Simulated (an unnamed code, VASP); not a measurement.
# Cross-check of TiFe between VASP and the unnamed code

One calculation is typed for both programs; each brings its own data sets and cutoff. How far apart do they land? The cell is a member of a volume series, scaled by 0.985 from a relaxed one, so a pressure remains.

Method: plane waves, with VASP 6.6.1 beside it; single point at PBEsol, single point at LDA and single point at PBE, in the unnamed code.

**1. The structure**

It takes space group Pm-3m (No. 221, cubic). Conventional cell: a = 2.898 Å, b = 2.898 Å, c = 2.898 Å, α = 90.00°, β = 90.00°, γ = 90.00°. Nearest to Fe lie 8 Ti at 2.51 Å. Ti has 8 Fe at 2.51 Å nearest. Farther neighbours are not listed.

**2. VASP: single point, PBEsol, volume scaled by 0.985**

A single point gives forces, pressure and levels at one fixed geometry, so differences don't come from the geometry; what else differs is listed under the comparison.

Lines of VASP's logs that name or quote its potential files are left out.

The input asks for a relaxation, which ended at its first step since no free force or stress exceeded the threshold; so it serves as a single point.

Contents of INCAR:

```
SYSTEM = TiFe
PREC = Accurate
ENCUT = 450
EDIFF = 1E-06
NELM = 100
ISMEAR = 1
SIGMA = 0.15
LREAL = .FALSE.
ALGO = Normal
GGA = PS
NBANDS = 17
ISPIN = 2
MAGMOM = 3 1
LMAXMIX = 4
LORBIT = 11
LWAVE = .FALSE.
LCHARG = .FALSE.
KPAR = 4
IBRION = 2
NSW = 30
ISIF = 4
EDIFFG = -0.01
```

Contents of POSCAR:

```
TiFe
1.0
    2.8977868934      0.0000000000      0.0000000000
    0.0000000000      2.8977868934      0.0000000000
    0.0000000000      0.0000000000      2.8977868934
Fe Ti
1 1
Direct
    0.0000000000      0.0000000000      0.0000000000
    0.5000000000      0.5000000000      0.5000000000
```

Contents of KPOINTS:

```
Automatic mesh
0
Gamma
16 16 16
0 0 0
```

The projector-augmented-wave data sets are Fe and Ti_sv (PBE family, release 64).

Command:

```
> mpirun -np 4 vasp_std
```

Numbers of over 12 decimals in the logs are rounded to 6 here.

What it wrote:

```text
[banner, memory and clock lines left out]
running    4 mpi-ranks, on    1 nodes
 distrk:  each k-point on    1 cores,    4 groups
 distr:  one band on    1 cores,    1 groups

 POSCAR found type information on POSCAR FeTi
 POSCAR found :  2 types and       2 ions
|                                                                             |
|               ----> ADVICE to this user running VASP <----                  |
|                                                                             |
|     You enforced a specific xc type in the INCAR file but a different       |
|     [... a line on the potential file left out ...]
|     I HOPE YOU KNOW WHAT YOU ARE DOING!                                     |
|                                                                             |

 LDA part: xc-table for (Slater+PW92), standard interpolation
 POSCAR, INCAR and KPOINTS ok, starting setup
 FFT: planning ... GRIDC
 FFT: planning ... GRID_SOFT
 FFT: planning ... GRID
 WAVECAR not read
 entering main loop
       N       E                     dE             d eps       ncg     rms          rms(c)
DAV:   1     0.149044771431E+03    0.14904E+03   -0.95518E+03 11612   0.141E+03
DAV:   2    -0.679902842090E+01   -0.15584E+03   -0.15041E+03 11498   0.336E+02
DAV:   3    -0.189281722550E+02   -0.12129E+02   -0.11936E+02 17445   0.894E+01
DAV:   4    -0.194607756851E+02   -0.53260E+00   -0.52946E+00 13858   0.146E+01
DAV:   5    -0.194774085784E+02   -0.16633E-01   -0.16626E-01 14755   0.264E+00    0.207E+01
DAV:   6    -0.209142441171E+02   -0.14368E+01   -0.23125E+01 11653   0.629E+01    0.169E+01
DAV:   7    -0.191741383414E+02    0.17401E+01   -0.24109E+01 14743   0.514E+01    0.129E+01
DAV:   8    -0.182276317677E+02    0.94651E+00   -0.44929E+00 15126   0.215E+01    0.333E+00
DAV:   9    -0.182030492776E+02    0.24582E-01   -0.13936E-01 14278   0.377E+00    0.205E+00
DAV:  10    -0.182094237896E+02   -0.63745E-02   -0.12108E-01 14900   0.325E+00    0.958E-01
DAV:  11    -0.182065836011E+02    0.28402E-02   -0.13084E-02 14076   0.133E+00    0.270E-01
DAV:  12    -0.182068186931E+02   -0.23509E-03   -0.16680E-03 13970   0.441E-01    0.112E-01
DAV:  13    -0.182067456849E+02    0.73008E-04   -0.22118E-04 15439   0.153E-01    0.575E-02
DAV:  14    -0.182067327194E+02    0.12965E-04   -0.15845E-05 14009   0.378E-02    0.281E-02
DAV:  15    -0.182067291934E+02    0.35260E-05   -0.16878E-05 13103   0.412E-02    0.149E-02
DAV:  16    -0.182067290203E+02    0.17308E-06   -0.20580E-06  7362   0.139E-02
   1 F= -.18206729E+02 E0= -.18207110E+02  d E =-.182067E+02  mag=    -0.0000
 curvature:   0.00 expect dE= 0.000E+00 dE for cont linesearch  0.000E+00
 trial: gam= 0.00000 g(F)=  0.000E+00 g(S)=  0.213E-32 ort = 0.000E+00 (trialstep = 0.100E+01)
 search vector abs. value=  0.100E-09
 reached required accuracy - stopping structural energy minimisation
```

Hardware: 4 MPI ranks of AMD EPYC 9R14 (Zen 4), shared host.

Parts of OUTCAR (step 2):

```text
ion  position               nearest neighbor table
   1  0.000  0.000  0.000-   2 2.51   2 2.51   2 2.51   2 2.51   2 2.51   2 2.51   2 2.51   2 2.51

  LATTYP: Found a simple cubic cell.
 ALAT       =     2.8977868934

 Subroutine GETGRP returns: Found 48 space group operations
 (whereof 48 operations were pure point group operations)

The static configuration has the point symmetry O_h .

 Found    165 irreducible k-points:

   k-points           NKPTS =    165   k-points in BZ     NKDIM =    165   number of bands    NBANDS=     17

   dimension x,y,z NGX =    20 NGY =   20 NGZ =   20
   dimension x,y,z NGXF=    40 NGYF=   40 NGZF=   40

   ENCUT  =  450.0 eV  33.07 Ry    5.75 a.u.   5.01  5.01  5.01*2*pi/ulx,y,z

   NELECT =      20.0000    total number of electrons

 k-points in reciprocal lattice and weights: Automatic mesh
   0.00000000  0.00000000  0.00000000       0.000
   0.06250000  0.00000000  0.00000000       0.001
   0.12500000  0.00000000  0.00000000       0.001
   0.18750000  0.00000000  0.00000000       0.001
   0.25000000  0.00000000  0.00000000       0.001
   0.31250000  0.00000000  0.00000000       0.001
   0.37500000  0.00000000  0.00000000       0.001
   0.43750000  0.00000000  0.00000000       0.001
   0.50000000  0.00000000  0.00000000       0.001
[...]
0.50000000  0.50000000  0.43750000       0.001
   0.50000000  0.50000000  0.50000000       0.000

 average (electrostatic) potential at core
       1 -40.0757       2 -71.4900

 E-fermi :   8.9786

 spin component 1
 k-point     1 :       0.0000    0.0000    0.0000
  band No.  band energies     occupation
    ...
      6       4.9083      1.00000
      7       4.9083      1.00000
      8       7.9173      1.00000
      9       7.9173      1.00000
     10       7.9173      1.00000
     11      10.3201     -0.00000
     12      10.3201     -0.00000
     13      12.4226      0.00000
     14      12.4226      0.00000
     15      12.4226      0.00000
    ...

 k-point     2 :       0.0625    0.0000    0.0000
  band No.  band energies     occupation
    ...
      6       4.9494      1.00000
      7       4.9558      1.00000
      8       7.9110      1.00000
      9       7.9110      1.00000
     10       7.9365      1.00000
     11      10.2667     -0.00000
     12      10.3410     -0.00000
     13      12.2913      0.00000
     14      12.2913      0.00000
     15      12.3978      0.00000
    ...

 k-point     3 :       0.1250    0.0000    0.0000
  band No.  band energies     occupation
    ...
      6       5.0713      1.00000
      7       5.0899      1.00000
      8       7.8941      1.00000
      9       7.8941      1.00000
     10       7.9923      1.00000
     11      10.1093     -0.00000
     12      10.3973     -0.00000
     13      11.9465     -0.00000
     14      11.9465     -0.00000
     15      12.3258      0.00000
    ...

 k-point     4 :       0.1875    0.0000    0.0000
  band No.  band energies     occupation
    ...
      6       5.2698      1.00000
      7       5.2854      1.00000
      8       7.8731      1.00000
      9       7.8731      1.00000
     10       8.0794      1.00000
     11       9.8566     -0.00000
     12      10.4684     -0.00000
     13      11.4902     -0.00000
     14      11.4902     -0.00000
     15      12.2145      0.00000
    ...

 k-point     5 :       0.2500    0.0000    0.0000
  band No.  band energies     occupation
    ...
      6       5.4997      1.00000
      7       5.5367      1.00000
      8       7.8557      1.00000
      9       7.8557      1.00000
     10       8.1885      1.00000
     11       9.5243     -0.00000
     12      10.5118     -0.00000
     13      11.0127     -0.00000
     14      11.0127     -0.00000
     15      12.0768      0.00000
    ...

 k-point     6 :       0.3125    0.0000    0.0000
  band No.  band energies     occupation
    ...
      6       5.6736      1.00000
      7       5.8578      1.00000
      8       7.8483      1.00000
      9       7.8483      1.00000
     10       8.3058      1.00000
     11       9.1360     -0.02950
     12      10.4639     -0.00000
     13      10.5772     -0.00000
     14      10.5772     -0.00000
     15      11.9311     -0.00000
    ...

  Total        0.4984847      0.4984847      0.4984847     -0.0000000     -0.0000000      0.0000000
  in kB       32.8218503     32.8218503     32.8218503     -0.0000000     -0.0000000      0.0000000
  external PRESSURE =      32.8218503 kB  Pullay stress =       0.0000000 kB

  energy-cutoff  :      450.00
  volume of cell :       24.33
      direct lattice vectors                 reciprocal lattice vectors
     2.897786893  0.000000000  0.000000000     0.345090939  0.000000000  0.000000000
     0.000000000  2.897786893  0.000000000     0.000000000  0.345090939  0.000000000
     0.000000000  0.000000000  2.897786893     0.000000000  0.000000000  0.345090939

 POSITION                                       TOTAL-FORCE (eV/Angst)
 -----------------------------------------------------------------------------------
      0.00000      0.00000      0.00000         0.000000      0.000000      0.000000
      1.44889      1.44889      1.44889         0.000000      0.000000      0.000000
 -----------------------------------------------------------------------------------
    total drift:                               -0.000000      0.000000      0.000000

  FREE ENERGIE OF THE ION-ELECTRON SYSTEM (eV)
  ---------------------------------------------------
  free  energy   TOTEN  =       -18.2067290203 eV

  energy  without entropy=      -18.2078727094  energy(sigma->0) =      -18.20711025

 reached required accuracy - stopping structural energy minimisation

 total charge
# of ion       s       p       d       tot
------------------------------------------
    1        0.538   0.529   6.429   7.495
    2        2.280   6.226   1.957  10.463
--------------------------------------------------
tot          2.818   6.755   8.387  17.959

 magnetization (x)
# of ion       s       p       d       tot
------------------------------------------
    1       -0.000   0.000  -0.000  -0.000
    2        0.000   0.000   0.000   0.000
--------------------------------------------------
tot          0.000   0.000  -0.000  -0.000

[... 6 further parts left out ...]
```

The moments of VASP's start collapse, so its state is non-magnetic. LASPH is off, so gradient terms of the non-spherical density inside the spheres are left out; for open d or f shells this can shift gaps and moments.

**3. The unnamed code: single point, PBEsol, volume scaled by 0.985**

The unnamed code runs on its default PAW (the set named soft_2) files.

The same cell, functional, mesh and smearing now go to the unnamed code, which takes its cutoff from its data sets.

Contents of input.yaml:

```yaml
crystal:
  lattice:
    - [2.89778689, 0.0, 0.0]
    - [0.0, 2.89778689, 0.0]
    - [0.0, 0.0, 2.89778689]
  atoms:
    - { symbol: Fe, position: [0.0, 0.0, 0.0], spin: 3.0 }
    - { symbol: Ti, position: [0.5, 0.5, 0.5], spin: 1.0 }
hamiltonian:
  xc: pbesol
  pseudopotentials: { kind: paw }
magnetization:
  spin_polarized: true
kpoints:
  mp_grid: { grid: [16, 16, 16] }
scf:
  occupations: { method: methfessel_paxton, width: 0.15 }
  n_extra_bands: 8
output:
  forces: true
  stress: true
  eigenvalues: true
```

Command:

```
> dft run input.yaml --threads 2 --pin off --max-ram 4608MiB --backend cpu --events-out ev --progress --plain --runs-dir out
```

What it wrote:

```text
scf.n_extra_bands = 8 over 14 filled bands (N_el = 28.0): the run solves 22 bands
Engine: dft, aarch64-unknown-linux-gnu
Pseudopotentials: kind: paw
Pseudopotential: Fe, paw, valence charge 16, recommended cutoff 420 eV (normal), Fe.paw
Pseudopotential: Ti, paw, valence charge 12, recommended cutoff 420 eV (normal), Ti.paw
Functional definition: PBEsol
  exchange = pbesol_x
  correlation = pbesol_c
Crystal: 2 atoms, lattice volume = 24.333 Å³
Basis set: ecut = 420 eV, 461 PW (Γ), exchange–correlation on 40×40×40 points (8 copies of the dense FFT grid, shifted against one another)
Bands: 22, of which v1, the nominal top of the filled ones, is band 14 counted from 1 (13 counted from 0)
Symmetry: 48 space group operations
Space group: Pm-3m (ITA 221), of the structure as read, at distance tolerance 2.9e-5 Å
Magnetic group: BNS 221.92 (UNI 1594), of the structure as read, at distance tolerance 2.9e-5 Å
k-points: 165 of 4096
Non-local potential: Fe, projectors of the file, l = 0: 3, l = 1: 2, l = 2: 3, l = 3: 1
Non-local potential: Ti, projectors of the file, l = 0: 3, l = 1: 2, l = 2: 3, l = 3: 1
PAW form: soft (Blöchl's): semilocal exchange-correlation on the pseudo side does not see the compensation charge
PAW frozen core: Fe, regenerated for the run's functional, and the local potential with it (the file was generated under x = pbe(κ = 0.804, μ = 0.219515), c = pbe(β = 0.066725))
PAW frozen core: Ti, regenerated for the run's functional, and the local potential with it (the file was generated under x = pbe(κ = 0.804, μ = 0.219515), c = pbe(β = 0.066725))
PAW one-centre angular grid: Fe, 590 points (default); XC on 64 Gauss nodes
PAW one-centre angular grid: Ti, 590 points (default); XC on 64 Gauss nodes
Initial density: superposition of atomic densities (chi_scale 0.1, normalization cell)
Starting moments: Σ|m| = 4 μB on 2 of 2 sites
Initial wavefunctions: pseudopotential atomic-orbital guess
Functional: x = pbesol(κ = 0.804, μ = 0.123457), c = pbesol(β = 0.046)
SCF iter   1: F=—  HF=-6925.670562 eV  |F-HF|=—  |Δ(HF+E_count)|=         —  Δρ=2.88e-1 (↑2.88e-1 ↓1.65e-1)  dr2=3.61e0  dr2_m=1.10e1  M=0.043 μB ∫|m|=0.264 μB  β_m=0.30  ethr=3.10e-3  ⟨swp⟩=4.5  Hψ=26501  notcnv=0
Mixer restart at iter 1: flushing history
preconditioner: auto → none  [metal: Δε(μ)=0.009 eV  Ē_g=7.933 eV  σ=0.150 eV  W_gap=0.03  n_scr=6 (ndim 8)  ℏωp=26.1 eV  f_vac=0.000  D(μ)=0.44/eV (n_scr^D=0)  sad-step TF]
SCF iter   2: F=—  HF=-6923.546539 eV  |F-HF|=—  |Δ(HF+E_count)|=    2.12e0  Δρ=1.73e-1 (↑1.73e-1 ↓1.48e-1)  dr2=8.68e-1  dr2_m=5.53e0  M=0.038 μB ∫|m|=0.227 μB  β_m=0.59  ethr=3.10e-3  ⟨swp⟩=2.4  Hψ=14026  notcnv=0  defer=730
SCF iter   3: F=—  HF=-6925.682216 eV  |F-HF|=—  |Δ(HF+E_count)|=    2.14e0  Δρ=1.60e-1 (↑1.60e-1 ↓1.06e-1)  dr2=1.46e1  dr2_m=2.03e-1  M=0.013 μB ∫|m|=0.118 μB  β_m=0.42  ethr=3.10e-3  ⟨swp⟩=3.8  Hψ=17762  notcnv=0  defer=725
SCF iter   4: F=—  HF=-6923.591609 eV  |F-HF|=—  |Δ(HF+E_count)|=    2.09e0  Δρ=1.35e-2 (↑3.05e-3 ↓1.35e-2)  dr2=2.34e-2  dr2_m=1.18e-2  M=0.003 μB ∫|m|=0.087 μB  β_m=0.48  ethr=3.10e-3  ⟨swp⟩=3.2  Hψ=17853  notcnv=0  defer=783
SCF iter   5: F=—  HF=-6923.669488 eV  |F-HF|=—  |Δ(HF+E_count)|=   7.79e-2  Δρ=8.02e-3 (↑5.29e-3 ↓8.02e-3)  dr2=3.19e-2  dr2_m=9.48e-4  M=0.001 μB ∫|m|=0.062 μB  β_m=0.74  ethr=8.34e-5  ⟨swp⟩=2.1  Hψ=13364  notcnv=0  defer=724
SCF iter   6: F=—  HF=-6923.694249 eV  |F-HF|=—  |Δ(HF+E_count)|=   2.48e-2  Δρ=2.42e-3 (↑3.68e-4 ↓2.42e-3)  dr2=1.13e-3  dr2_m=3.63e-4  M=0.001 μB ∫|m|=0.025 μB  β_m=0.82  ethr=8.34e-5  ⟨swp⟩=2.0  Hψ=11055  notcnv=0  defer=724
SCF iter   7: F=—  HF=-6923.694170 eV  |F-HF|=—  |Δ(HF+E_count)|=   7.89e-5  Δρ=1.34e-3 (↑1.34e-3 ↓6.78e-4)  dr2=7.07e-4  dr2_m=3.51e-5  M=0.000 μB ∫|m|=0.011 μB  β_m=0.90  ethr=4.04e-6  ⟨swp⟩=2.0  Hψ=10557  notcnv=0  defer=724
SCF iter   8: F=—  HF=-6923.694176 eV  |F-HF|=—  |Δ(HF+E_count)|=   6.06e-6  Δρ=5.62e-4 (↑5.62e-4 ↓2.24e-4)  dr2=4.77e-5  dr2_m=3.08e-5  M=0.000 μB ∫|m|=0.007 μB  β_m=0.91  ethr=2.52e-6  ⟨swp⟩=2.0  Hψ=8842  notcnv=0  defer=724
SCF iter   9: F=—  HF=-6923.691385 eV  |F-HF|=—  |Δ(HF+E_count)|=         —  Δρ=5.31e-4 (↑5.31e-4 ↓4.21e-4)  dr2=2.18e-4  dr2_m=7.03e-7  M=0.000 μB ∫|m|=0.003 μB  β_m=0.91  ethr=1.70e-7  ⟨swp⟩=2.3  Hψ=10281  notcnv=0  defer=724
Mixer restart at iter 9: flushing history
iteration 9: the input's own smearing fills from here on; a Gaussian of 0.15 eV has filled iterations ahead of it
SCF iter  10: F=—  HF=-6923.693823 eV  |F-HF|=—  |Δ(HF+E_count)|=   2.44e-3  S|Δr|=    0.00e0  Δρ=6.50e-3 (↑6.43e-3 ↓6.50e-3)  dr2=4.28e-2  dr2_m=3.03e-7  M=0.000 μB ∫|m|=0.003 μB  β_m=0.45  ethr=1.70e-7  ⟨swp⟩=3.0  Hψ=12748  notcnv=0  defer=724  recentre
SCF iter  11: F=—  HF=-6923.691375 eV  |F-HF|=—  |Δ(HF+E_count)|=   2.45e-3  S|Δr|=    0.00e0  Δρ=2.55e-4 (↑2.55e-4 ↓1.61e-4)  dr2=4.37e-5  dr2_m=5.37e-7  M=0.000 μB ∫|m|=0.003 μB  β_m=0.53  ethr=1.70e-7  ⟨swp⟩=2.8  Hψ=13026  notcnv=0  defer=724
SCF iter  12: F=—  HF=-6923.691372 eV  |F-HF|=—  |Δ(HF+E_count)|=   2.24e-6  S|Δr|=    0.00e0  Δρ=5.79e-5 (↑5.79e-5 ↓3.28e-5)  dr2=3.91e-7  dr2_m=3.37e-7  M=0.000 μB ∫|m|=0.002 μB  β_m=0.53  ethr=1.56e-7  ⟨swp⟩=1.0  Hψ=7025  notcnv=0  defer=723
SCF iter  13: F=—  HF=-6923.691372 eV  |F-HF|=—  |Δ(HF+E_count)|=   2.38e-8  S|Δr|=    0.00e0  Δρ=4.25e-5 (↑1.97e-5 ↓4.25e-5)  dr2=1.54e-7  dr2_m=1.96e-7  M=0.000 μB ∫|m|=0.002 μB  β_m=0.53  ethr=3.57e-10  ⟨swp⟩=8.9  Hψ=31705  notcnv=0
SCF iter  14: F=—  HF=-6923.691373 eV  |F-HF|=—  |Δ(HF+E_count)|=   1.18e-7  S|Δr|=    0.00e0  Δρ=2.38e-5 (↑2.38e-5 ↓5.03e-6)  dr2=9.11e-8  dr2_m=4.30e-8  M=0.000 μB ∫|m|=0.001 μB  β_m=0.65  ethr=3.57e-10  ⟨swp⟩=4.0  Hψ=22085  notcnv=0
SCF iter  15: F=—  HF=-6923.691373 eV  |F-HF|=—  |Δ(HF+E_count)|=   2.68e-8  S|Δr|=    0.00e0  Δρ=2.94e-6 (↑2.94e-6 ↓2.73e-6)  dr2=6.83e-11  dr2_m=1.75e-9  M=0.000 μB ∫|m|=0.000 μB  β_m=0.79  ethr=3.25e-10  ⟨swp⟩=3.4  Hψ=19289  notcnv=0
SCF iter  16: F=—  HF=-6923.691373 eV  |F-HF|=—  |Δ(HF+E_count)|=   1.33e-9  S|Δr|=    0.00e0  Δρ=5.85e-7 (↑3.55e-7 ↓5.85e-7)  dr2=2.52e-11  dr2_m=4.51e-11  M=0.000 μB ∫|m|=0.000 μB  β_m=0.89  ethr=1.00e-12  ⟨swp⟩=3.3  Hψ=16137  notcnv=0
SCF iter  17: F=-6923.691373 eV  HF=-6923.691373 eV  |F-HF|=5.46e-12  |Δ(HF+E_count)|=  3.00e-11  S|Δr|=    0.00e0  Δρ=1.07e-7 (↑1.07e-7 ↓5.29e-8)  dr2=5.46e-12  dr2_m=3.40e-13  M=0.000 μB ∫|m|=0.000 μB  ethr=1.00e-12  ⟨swp⟩=2.0  Hψ=10426  notcnv=0
SCF 1 converged in 17 iterations: F = -6923.691373 eV  dr2 = 5.46e-12
  greatest PAW one-centre occupation: 1.000 electrons in one spin orbital (limit 2), on the Fe atom at site 0 (counted from 0), in its partial waves of l = 0
WARN: the starting moments were not kept: the SCF closed with an absolute magnetisation of 1.9e-6 μB, where they sum to 4 μB in size (2 sites). That is at most 0.1 of that sum. Measured as dr2_m measures the in/out step, that magnetisation stands 2.1e-12 eV from none, at or under the dr2_threshold of 1.0e-7 eV: it is no larger than a step whose dr2_m would equal this threshold. The system may hold no moment; this SCF [...]
this state was not tested for a lower state beside it, because cold or Methfessel-Paxton smearing, or corrected tetrahedra, fill the levels in a way that the test cannot read (fill_not_monotonic; see scf.lower_state_search)
SCF converged after 17 iterations
Magnetization: 0.0000 μB (14.0000 up, 14.0000 down)
Absolute magnetization: 0.0000 μB (∫|ρ↑−ρ↓|, with the PAW one-centre terms)
Spin contamination: 0.0000 ħ² per cell (⟨S²⟩ above its minimum at these occupations)
Per-site moments (μB) at R_I (Å): [(9.406595613951427e-7, 1.035192), (-6.76854638006783e-7, 1.035192)]
Free energy (F): -6923.691373 eV
Harris-Foulkes:  -6923.691373 eV  (|F-HF|=5.46e-12)
Internal energy: -6923.692557 eV  (E = F + TS)
E sigma→0 (E₀):  -6923.691669 eV
Entropy (-TS):   0.001185 eV (0.592 meV/atom)
Fermi energy:    18.527686 eV
--- Per-component energies (eV) ---
  E_band       = -310.629805
  E_kinetic    = 633.746488
  E_local      = -2821.974876  (includes V_loc(G=0)·N_el)
  E_nonlocal   = 223.306039
  E_hartree    = 1199.293407
  E_xc         = -217.422886
  E_vxc        = -277.739129  (∫ρ·V_xc dr)
  E_paw        = -2356.033721  (= ΣΔE_a)
  E_vpaw       = -466.556321  (= ΣTr[D̂ρ^β])
  E_aug_tail   = 0.001091  (compensation charges beyond the density's cutoff)
  E_ewald      = -3584.926684
  E_core_change = 0.318586  (= ΣΔE_core)
  E_smearing   = 0.001185  (= −TS)
  E_closure    = -0.000000  (closes the sum)
  Σ components = -6923.691373   (vs F -6923.691373, Δ=0.00e0)
--- Forces (eV/Å), atoms counted from 1 ---
  atom   1  Fe    -0.00000000     0.00000000    -0.00000000
  atom   2  Ti     0.00000000    -0.00000000     0.00000000
  max |Σ_I F_I| component: 1.37e-29 eV/Å
--- Stress (GPa, compression-positive) ---
        4.143084      -0.000000       0.000000
       -0.000000       4.143084       0.000000
        0.000000       0.000000       4.143084
  P = ⅓ Tr σ = 4.1431 GPa (41.431 kbar)
--- Band table (eV; the first three rows and the last of 330) ---
  k-point 0 ↑: bands = [... 10 lower, 14.4377, 17.4526, 17.4526, 17.4526, 19.8876, 19.8876, 21.9924, 21.9924, ... 4 higher]
  k-point 1 ↑: bands = [... 10 lower, 14.4853, 17.4462, 17.4462, 17.4719, 19.8332, 19.9087, 21.8585, 21.8585, ... 4 higher]
  k-point 2 ↑: bands = [... 10 lower, 14.6196, 17.4291, 17.4291, 17.5281, 19.6731, 19.9657, 21.5084, 21.5084, ... 4 higher]
  k-point 164 ↓: bands = [... 10 lower, 16.2875, 16.4576, 16.4576, 16.4576, 18.6154, 18.6154, 22.3202, 22.3202, ... 4 higher]
```

The job ended after 8.2 s (2 threads of Arm Neoverse V2, shared host; peak memory 0.45 GiB; 15 s of CPU time).

The run ends at a pressure of 4.14 GPa.

[end of part 1 of 2]

[Lines on the potential files, build, host, timing and source positions are cut from VASP's logs without a mark.]

[Logs are printed without paths, hosts, clocks, repeated set-up lines and the standing remarks that a program may print on its own settings, such as how far it seeks lower states.]

[Hosts, paths, dates, database ids (printed as entryN), source tags and the programs' standing remarks are cut or masked in the printed files.]
